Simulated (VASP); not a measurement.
# RbMnBr3 (P6_3/mmc) in VASP: a series of runs, part 2 of 2

VASP 6.6.1. The steps go on from the part before.

## Step 3: Single point, PBEsol+U, collinear spin, ferromagnetic start

File INCAR:

```
  PREC = Accurate
  ENCUT = 520
  EDIFF = 1E-7
  ISMEAR = 0
  SIGMA = 0.05
  LREAL = F
  LASPH = T
  NELM = 150
  ALGO = Normal
  ISIF = 2
  LWAVE = F
  LCHARG = F
  ISPIN = 2
  MAGMOM = 0 0 5 5 0 0 0 0 0 0
  LORBIT = 11
  LMAXMIX = 4
  LDAU = T
  LDAUTYPE = 2
  LDAUL = -1 2 -1
  LDAUU = 0 5 0
  LDAUJ = 0 0 0
  LDAUPRINT = 1
  GGA = PS
  NBANDS = 58
```

File KPOINTS:

```
Automatic mesh
0
Gamma
  3 3 3
```

File POSCAR:

```
RbMnBr3
1.0
    7.5599990500      0.0000000000      0.0000000000
   -3.7799995300      6.5471512300      0.0000000000
    0.0000000000      0.0000000000      6.3499999500
Rb Mn Br
2 2 6
Direct
    0.3333333333      0.6666666667      0.7500000000
    0.6666666667      0.3333333333      0.2500000000
    0.0000000000      0.0000000000      0.0000000000
    0.0000000000      0.0000000000      0.5000000000
    0.1650000000      0.3300000000      0.2500000000
    0.8350000000      0.1650000000      0.7500000000
    0.6700000000      0.8350000000      0.2500000000
    0.8350000000      0.6700000000      0.7500000000
    0.1650000000      0.8350000000      0.2500000000
    0.3300000000      0.1650000000      0.7500000000
```

Potentials or basis: VASP PAW PBE potentials, release 64 (Rb_sv, Mn_pv, Br).

Run with:

```console
> cat potpaw_PBE.64/Rb_sv/POTCAR potpaw_PBE.64/Mn_pv/POTCAR potpaw_PBE.64/Br/POTCAR > POTCAR
> mpirun -np 1 vasp_std > vasp.out
```

OUTCAR:

```text
PREC = Accurate
   ENCUT = 520
   EDIFF = 1E-7
   ISMEAR = 0
   LREAL = F
   LASPH = T
   NELM = 150
   ISIF = 2
   ISPIN = 2
   LORBIT = 11
   GGA = PS

 ion  position               nearest neighbor table
   1  0.333  0.667  0.750-   6 3.78   6 3.78   8 3.78   8 3.78  10 3.78  10 3.78   7 3.87   7 3.87
                             5 3.87   5 3.87   9 3.87   9 3.87   2 5.40   2 5.40   2 5.40   2 5.40
   2  0.667  0.333  0.250-   9 3.78   9 3.78   5 3.78   5 3.78   7 3.78   7 3.78  10 3.87  10 3.87
                             8 3.87   8 3.87   6 3.87   6 3.87   1 5.40   1 5.40   1 5.40   1 5.40
   3  0.000  0.000  0.000-   7 2.68  10 2.68   8 2.68   5 2.68   9 2.68   6 2.68   4 3.17   4 3.17

   4  0.000  0.000  0.500-   7 2.68  10 2.68   8 2.68   5 2.68   9 2.68   6 2.68   3 3.17   3 3.17

   5  0.165  0.330  0.250-   3 2.68   4 2.68   2 3.78   2 3.78   1 3.87   1 3.87
   6  0.835  0.165  0.750-   3 2.68   4 2.68   1 3.78   1 3.78   2 3.87   2 3.87
   7  0.670  0.835  0.250-   3 2.68   4 2.68   2 3.78   2 3.78   1 3.87   1 3.87
   8  0.835  0.670  0.750-   3 2.68   4 2.68   1 3.78   1 3.78   2 3.87   2 3.87
   9  0.165  0.835  0.250-   3 2.68   4 2.68   2 3.78   2 3.78   1 3.87   1 3.87
  10  0.330  0.165  0.750-   3 2.68   4 2.68   1 3.78   1 3.78   2 3.87   2 3.87

  LATTYP: Found a hexagonal cell.
 ALAT       =     7.5599990500
 C/A-ratio  =     0.8399471889

  Lattice vectors:

 A1 = (   7.5599990500,   0.0000000000,   0.0000000000)
 A2 = (  -3.7799995300,   6.5471512300,   0.0000000000)
 A3 = (   0.0000000000,   0.0000000000,   6.3499999500)

Analysis of symmetry for initial positions (statically):
=====================================================================
 Subroutine PRICEL returns:
 Original cell was already a primitive cell.

 Routine SETGRP: Setting up the symmetry group for a
 hexagonal supercell.

[... 613 lines left out ...]
      2     -44.0867      1.00000
      3     -44.0716      1.00000
      4     -44.0716      1.00000
      5     -44.0681      1.00000
      6     -44.0681      1.00000
[... 337 lines left out ...]
     54       7.2437      0.00000
     55       7.3572      0.00000
 [bands above 55 left out]

------------------------ aborting loop because EDIFF is reached ----------------------------------------

  FORCE on cell =-STRESS in cart. coord.  units (eV):
  Direction    XX          YY          ZZ          XY          YZ          ZX
  --------------------------------------------------------------------------------------
  -------------------------------------------------------------------------------------
  Total       -0.7989016     -0.7989016      1.3579110      0.0000000     -0.0000000     -0.0000000
  in kB       -4.0724524     -4.0724524      6.9220392      0.0000000     -0.0000000     -0.0000000
  external PRESSURE =      -0.4076218 kB  Pullay stress =       0.0000000 kB

 VOLUME and BASIS-vectors are now :
 -----------------------------------------------------------------------------
  energy-cutoff  :      520.00
  volume of cell :      314.30
      direct lattice vectors                 reciprocal lattice vectors
     7.559999050  0.000000000  0.000000000     0.132275149  0.076369093  0.000000000
    -3.779999530  6.547151230  0.000000000     0.000000000  0.152738186  0.000000000
     0.000000000  0.000000000  6.349999950     0.000000000  0.000000000  0.157480316

 POSITION                                       TOTAL-FORCE (eV/Angst)
 -----------------------------------------------------------------------------------
     -0.00000      4.36477      4.76250         0.000000     -0.000000     -0.000000
      3.78000      2.18238      1.58750        -0.000000     -0.000000      0.000000
      0.00000      0.00000      0.00000        -0.000000     -0.000000      0.000000
      0.00000      0.00000      3.17500        -0.000000     -0.000000      0.000000
     -0.00000      2.16056      1.58750        -0.000000      0.004707     -0.000000
      5.68890      1.08028      4.76250        -0.004076      0.002353     -0.000000
      1.90890      5.46687      1.58750        -0.004076     -0.002353      0.000000
      3.78000      4.38659      4.76250         0.000000     -0.004707      0.000000
     -1.90890      5.46687      1.58750         0.004076     -0.002353      0.000000
      1.87110      1.08028      4.76250         0.004076      0.002353      0.000000
 -----------------------------------------------------------------------------------
    total drift:                               -0.000000      0.000000     -0.000000

  FREE ENERGIE OF THE ION-ELECTRON SYSTEM (eV)
  ---------------------------------------------------
  free  energy   TOTEN  =       -41.4575128749 eV

  energy  without entropy=      -41.4575128749  energy(sigma->0) =      -41.45751287

 total charge

# of ion       s       p       d       tot
------------------------------------------
    1        1.932   5.352   0.012   7.296
    2        1.932   5.352   0.012   7.296
    3        0.211   6.164   4.897  11.272
    4        0.211   6.164   4.897  11.272
    5        1.601   3.259   0.011   4.871
    6        1.601   3.259   0.011   4.871
    7        1.601   3.259   0.011   4.871
    8        1.601   3.259   0.011   4.871
    9        1.601   3.259   0.011   4.871
   10        1.601   3.259   0.011   4.871
--------------------------------------------------
tot         13.891  42.587   9.886  66.363

 magnetization (x)

# of ion       s       p       d       tot
------------------------------------------
    1        0.000   0.000   0.000   0.001
    2        0.000   0.000   0.000   0.001
    3        0.030   0.027   4.553   4.610
    4        0.030   0.027   4.553   4.610
    5        0.004   0.027   0.003   0.034
    6        0.004   0.027   0.003   0.034
    7        0.004   0.027   0.003   0.034
    8        0.004   0.027   0.003   0.034
    9        0.004   0.027   0.003   0.034
   10        0.004   0.027   0.003   0.034
--------------------------------------------------
tot          0.085   0.217   9.124   9.426
```

OSZICAR:

```text
N       E                     dE             d eps       ncg     rms          rms(c)
DAV:   1     0.747739676054E+03    0.74774E+03   -0.40183E+04  1560   0.133E+03
DAV:   2     0.349736515075E+02   -0.71277E+03   -0.68323E+03  1648   0.308E+02
DAV:   3    -0.386005745917E+02   -0.73574E+02   -0.73150E+02  1864   0.103E+02
DAV:   4    -0.402909532056E+02   -0.16904E+01   -0.16860E+01  1740   0.164E+01
DAV:   5    -0.403570585829E+02   -0.66105E-01   -0.66091E-01  2144   0.247E+00    0.145E+01
DAV:   6    -0.403600199585E+02   -0.29614E-02   -0.13485E+01  1640   0.238E+01    0.138E+01
DAV:   7    -0.413497702794E+02   -0.98975E+00   -0.24931E+00  1638   0.609E+00    0.839E+00
DAV:   8    -0.413802976624E+02   -0.30527E-01   -0.23776E-01  1694   0.279E+00    0.481E+00
DAV:   9    -0.414540329063E+02   -0.73735E-01   -0.71038E-02  1600   0.171E+00    0.921E-01
DAV:  10    -0.414552102415E+02   -0.11773E-02   -0.15808E-02  1696   0.876E-01    0.314E-01
DAV:  11    -0.414572205473E+02   -0.20103E-02   -0.19639E-03  1880   0.218E-01    0.161E-01
DAV:  12    -0.414573957844E+02   -0.17524E-03   -0.65155E-04  1640   0.114E-01    0.108E-01
DAV:  13    -0.414574959648E+02   -0.10018E-03   -0.12715E-04  1672   0.590E-02    0.385E-02
DAV:  14    -0.414575038983E+02   -0.79336E-05   -0.14236E-05  1784   0.139E-02    0.221E-02
DAV:  15    -0.414575113895E+02   -0.74912E-05   -0.23574E-05  1568   0.171E-02    0.104E-02
DAV:  16    -0.414575129002E+02   -0.15107E-05   -0.45207E-06  1648   0.114E-02    0.653E-03
DAV:  17    -0.414575128749E+02    0.25223E-07   -0.32370E-07  1480   0.252E-03
   1 F= -.41457513E+02 E0= -.41457513E+02  d E =-.536170E-18  mag=    10.0000
```

Wall time 9.5 min (1 thread of Intel Xeon 8259CL, shared host); peak memory 0.6 GiB.

What came out:

| Item | Value |
| --- | --- |
| Free energy | -41.4575 eV |
| Pressure | 0.0 GPa |
| Largest force | 0.005 eV/Å |
| Band gap on the k mesh | 3.15 eV |
| Net moment | 10.00 μB per cell |
| Site moments | Rb +0.00; Mn +4.61; Br +0.03 μB |
| Valence electrons inside the program's atomic spheres | Rb 7.30; Mn 11.27; Br 4.87 |

Forces on the atoms (eV/Å):
```
Rb   0.000  0.000  0.000
Rb   0.000  0.000  0.000
Mn   0.000  0.000  0.000
Mn   0.000  0.000  0.000
Br   0.000  0.005  0.000
Br  -0.004  0.002  0.000
Br  -0.004 -0.002  0.000
Br   0.000 -0.005  0.000
Br   0.004 -0.002  0.000
Br   0.004  0.002  0.000
```

Eigenvalues of the final occupation matrices:
```
    site  spin  trace               eigenvalues
site 3 d     1   4.74  0.94 0.94 0.94 0.96 0.96
site 3 d     2   0.18  0.01 0.01 0.02 0.07 0.07
site 4 d     1   4.74  0.94 0.94 0.94 0.96 0.96
site 4 d     2   0.18  0.01 0.01 0.02 0.07 0.07
```

Caveat: the PAW data sets were made with another functional, which shifts forces and pressure a little; an odd mesh through Γ misses points on the zone boundary, where band edges can lie. The state reached can hang on the start; a lower one may exist.

## Step 4: Single point, PBEsol+U, collinear spin, antiferromagnetic start

File INCAR:

```
PREC = Accurate ; ENCUT = 520
EDIFF = 1E-7 ; ISMEAR = 0
SIGMA = 0.05 ; LREAL = False
LASPH = True ; NELM = 150
ALGO = Normal ; ISIF = 2
LWAVE = False ; LCHARG = False
ISPIN = 2 ; MAGMOM = 0 0 4.54 -4.54 0 0 0 0 0 0
LORBIT = 11 ; LMAXMIX = 4
LDAU = True ; LDAUTYPE = 2
LDAUL = -1 2 -1 ; LDAUU = 0 5 0
LDAUJ = 0 0 0 ; LDAUPRINT = 1
GGA = PS ; NBANDS = 58
```

File KPOINTS:

```
regular mesh
0
Gamma
  3 3 3
```

POSCAR is that of step 3.

Potentials or basis: VASP PAW PBE potentials, release 64 (Rb_sv, Mn_pv, Br).

Run with:

```console
> cat potpaw_PBE.64/Rb_sv/POTCAR potpaw_PBE.64/Mn_pv/POTCAR potpaw_PBE.64/Br/POTCAR > POTCAR
> mpirun -np 1 vasp_std > vasp.out
```

OUTCAR:

```text
PREC = Accurate
   ENCUT = 520
   EDIFF = 1E-7
   ISMEAR = 0
   LREAL = False
   LASPH = True
   NELM = 150
   ISIF = 2
   ISPIN = 2
   LORBIT = 11
   GGA = PS

 ion  position               nearest neighbor table
   1  0.333  0.667  0.750-   6 3.78   6 3.78   8 3.78   8 3.78  10 3.78  10 3.78   7 3.87   7 3.87
                             5 3.87   5 3.87   9 3.87   9 3.87   2 5.40   2 5.40   2 5.40   2 5.40
   2  0.667  0.333  0.250-   9 3.78   9 3.78   5 3.78   5 3.78   7 3.78   7 3.78  10 3.87  10 3.87
                             8 3.87   8 3.87   6 3.87   6 3.87   1 5.40   1 5.40   1 5.40   1 5.40
   3  0.000  0.000  0.000-   7 2.68  10 2.68   8 2.68   5 2.68   9 2.68   6 2.68   4 3.17   4 3.17

   4  0.000  0.000  0.500-   7 2.68  10 2.68   8 2.68   5 2.68   9 2.68   6 2.68   3 3.17   3 3.17

[... 1015 lines left out ...]
     -1.90890      5.46687      1.58750        -0.001878      0.001084      0.000000
      1.87110      1.08028      4.76250        -0.001878     -0.001084     -0.000000
 -----------------------------------------------------------------------------------
    total drift:                               -0.000000      0.000000     -0.000000

  FREE ENERGIE OF THE ION-ELECTRON SYSTEM (eV)
  ---------------------------------------------------
  free  energy   TOTEN  =       -41.5098266435 eV

  energy  without entropy=      -41.5098266435  energy(sigma->0) =      -41.50982664

 total charge

# of ion       s       p       d       tot
------------------------------------------
    1        1.932   5.352   0.012   7.296
    2        1.932   5.352   0.012   7.296
    3        0.211   6.165   4.896  11.272
    4        0.211   6.165   4.896  11.272
    5        1.601   3.259   0.011   4.871
    6        1.601   3.259   0.011   4.871
    7        1.601   3.259   0.011   4.871
    8        1.601   3.259   0.011   4.871
    9        1.601   3.259   0.011   4.871
   10        1.601   3.259   0.011   4.871
--------------------------------------------------
tot         13.891  42.585   9.884  66.359

 magnetization (x)

# of ion       s       p       d       tot
------------------------------------------
    1        0.000   0.000   0.000   0.000
    2        0.000   0.000   0.000   0.000
    3        0.032   0.029   4.544   4.605
    4       -0.032  -0.029  -4.544  -4.605
    5        0.000   0.000   0.000   0.000
    6        0.000   0.000   0.000   0.000
    7        0.000   0.000   0.000   0.000
    8        0.000   0.000   0.000   0.000
    9        0.000   0.000   0.000   0.000
   10        0.000   0.000   0.000   0.000
--------------------------------------------------
tot          0.000   0.000   0.000   0.000
```

Wall time 7.3 min (1 thread of Intel Xeon Platinum 8259CL at 2.50GHz (Skylake/Cascade Lake), shared host); peak memory 0.6 GiB.

What came out:

| Item | Value |
| --- | --- |
| Free energy | -41.5098 eV |
| Pressure | -0.2 GPa |
| Band gap on the k mesh | 3.56 eV (least direct gap 3.58 eV) |
| Net moment | 0.00 μB per cell |
| Site moments | Rb +0.00; Mn +4.61, -4.61; Br +0.00 μB |
| Valence electrons inside the program's atomic spheres | Rb 7.30; Mn 11.27; Br 4.87 |

Forces on the atoms (eV/Å):
```
Rb   0.000  0.000  0.000
Rb   0.000  0.000  0.000
Mn   0.000  0.000  0.000
Mn   0.000  0.000  0.000
Br   0.000 -0.002  0.000
Br   0.002 -0.001  0.000
Br   0.002  0.001  0.000
Br   0.000  0.002  0.000
Br  -0.002  0.001  0.000
Br  -0.002 -0.001  0.000
```

Eigenvalues of the final occupation matrices:
```tsv
site	spin	trace	eigenvalues
site 3 d	1	4.73	0.93 0.94 0.94 0.96 0.96
site 3 d	2	0.18	0.01 0.01 0.02 0.07 0.07
site 4 d	1	0.18	0.01 0.01 0.02 0.07 0.07
site 4 d	2	4.73	0.93 0.94 0.94 0.96 0.96
```

Caveat: the PAW data sets were made with another functional, which shifts forces and pressure a little; an odd mesh through Γ misses points on the zone boundary, where band edges can lie.
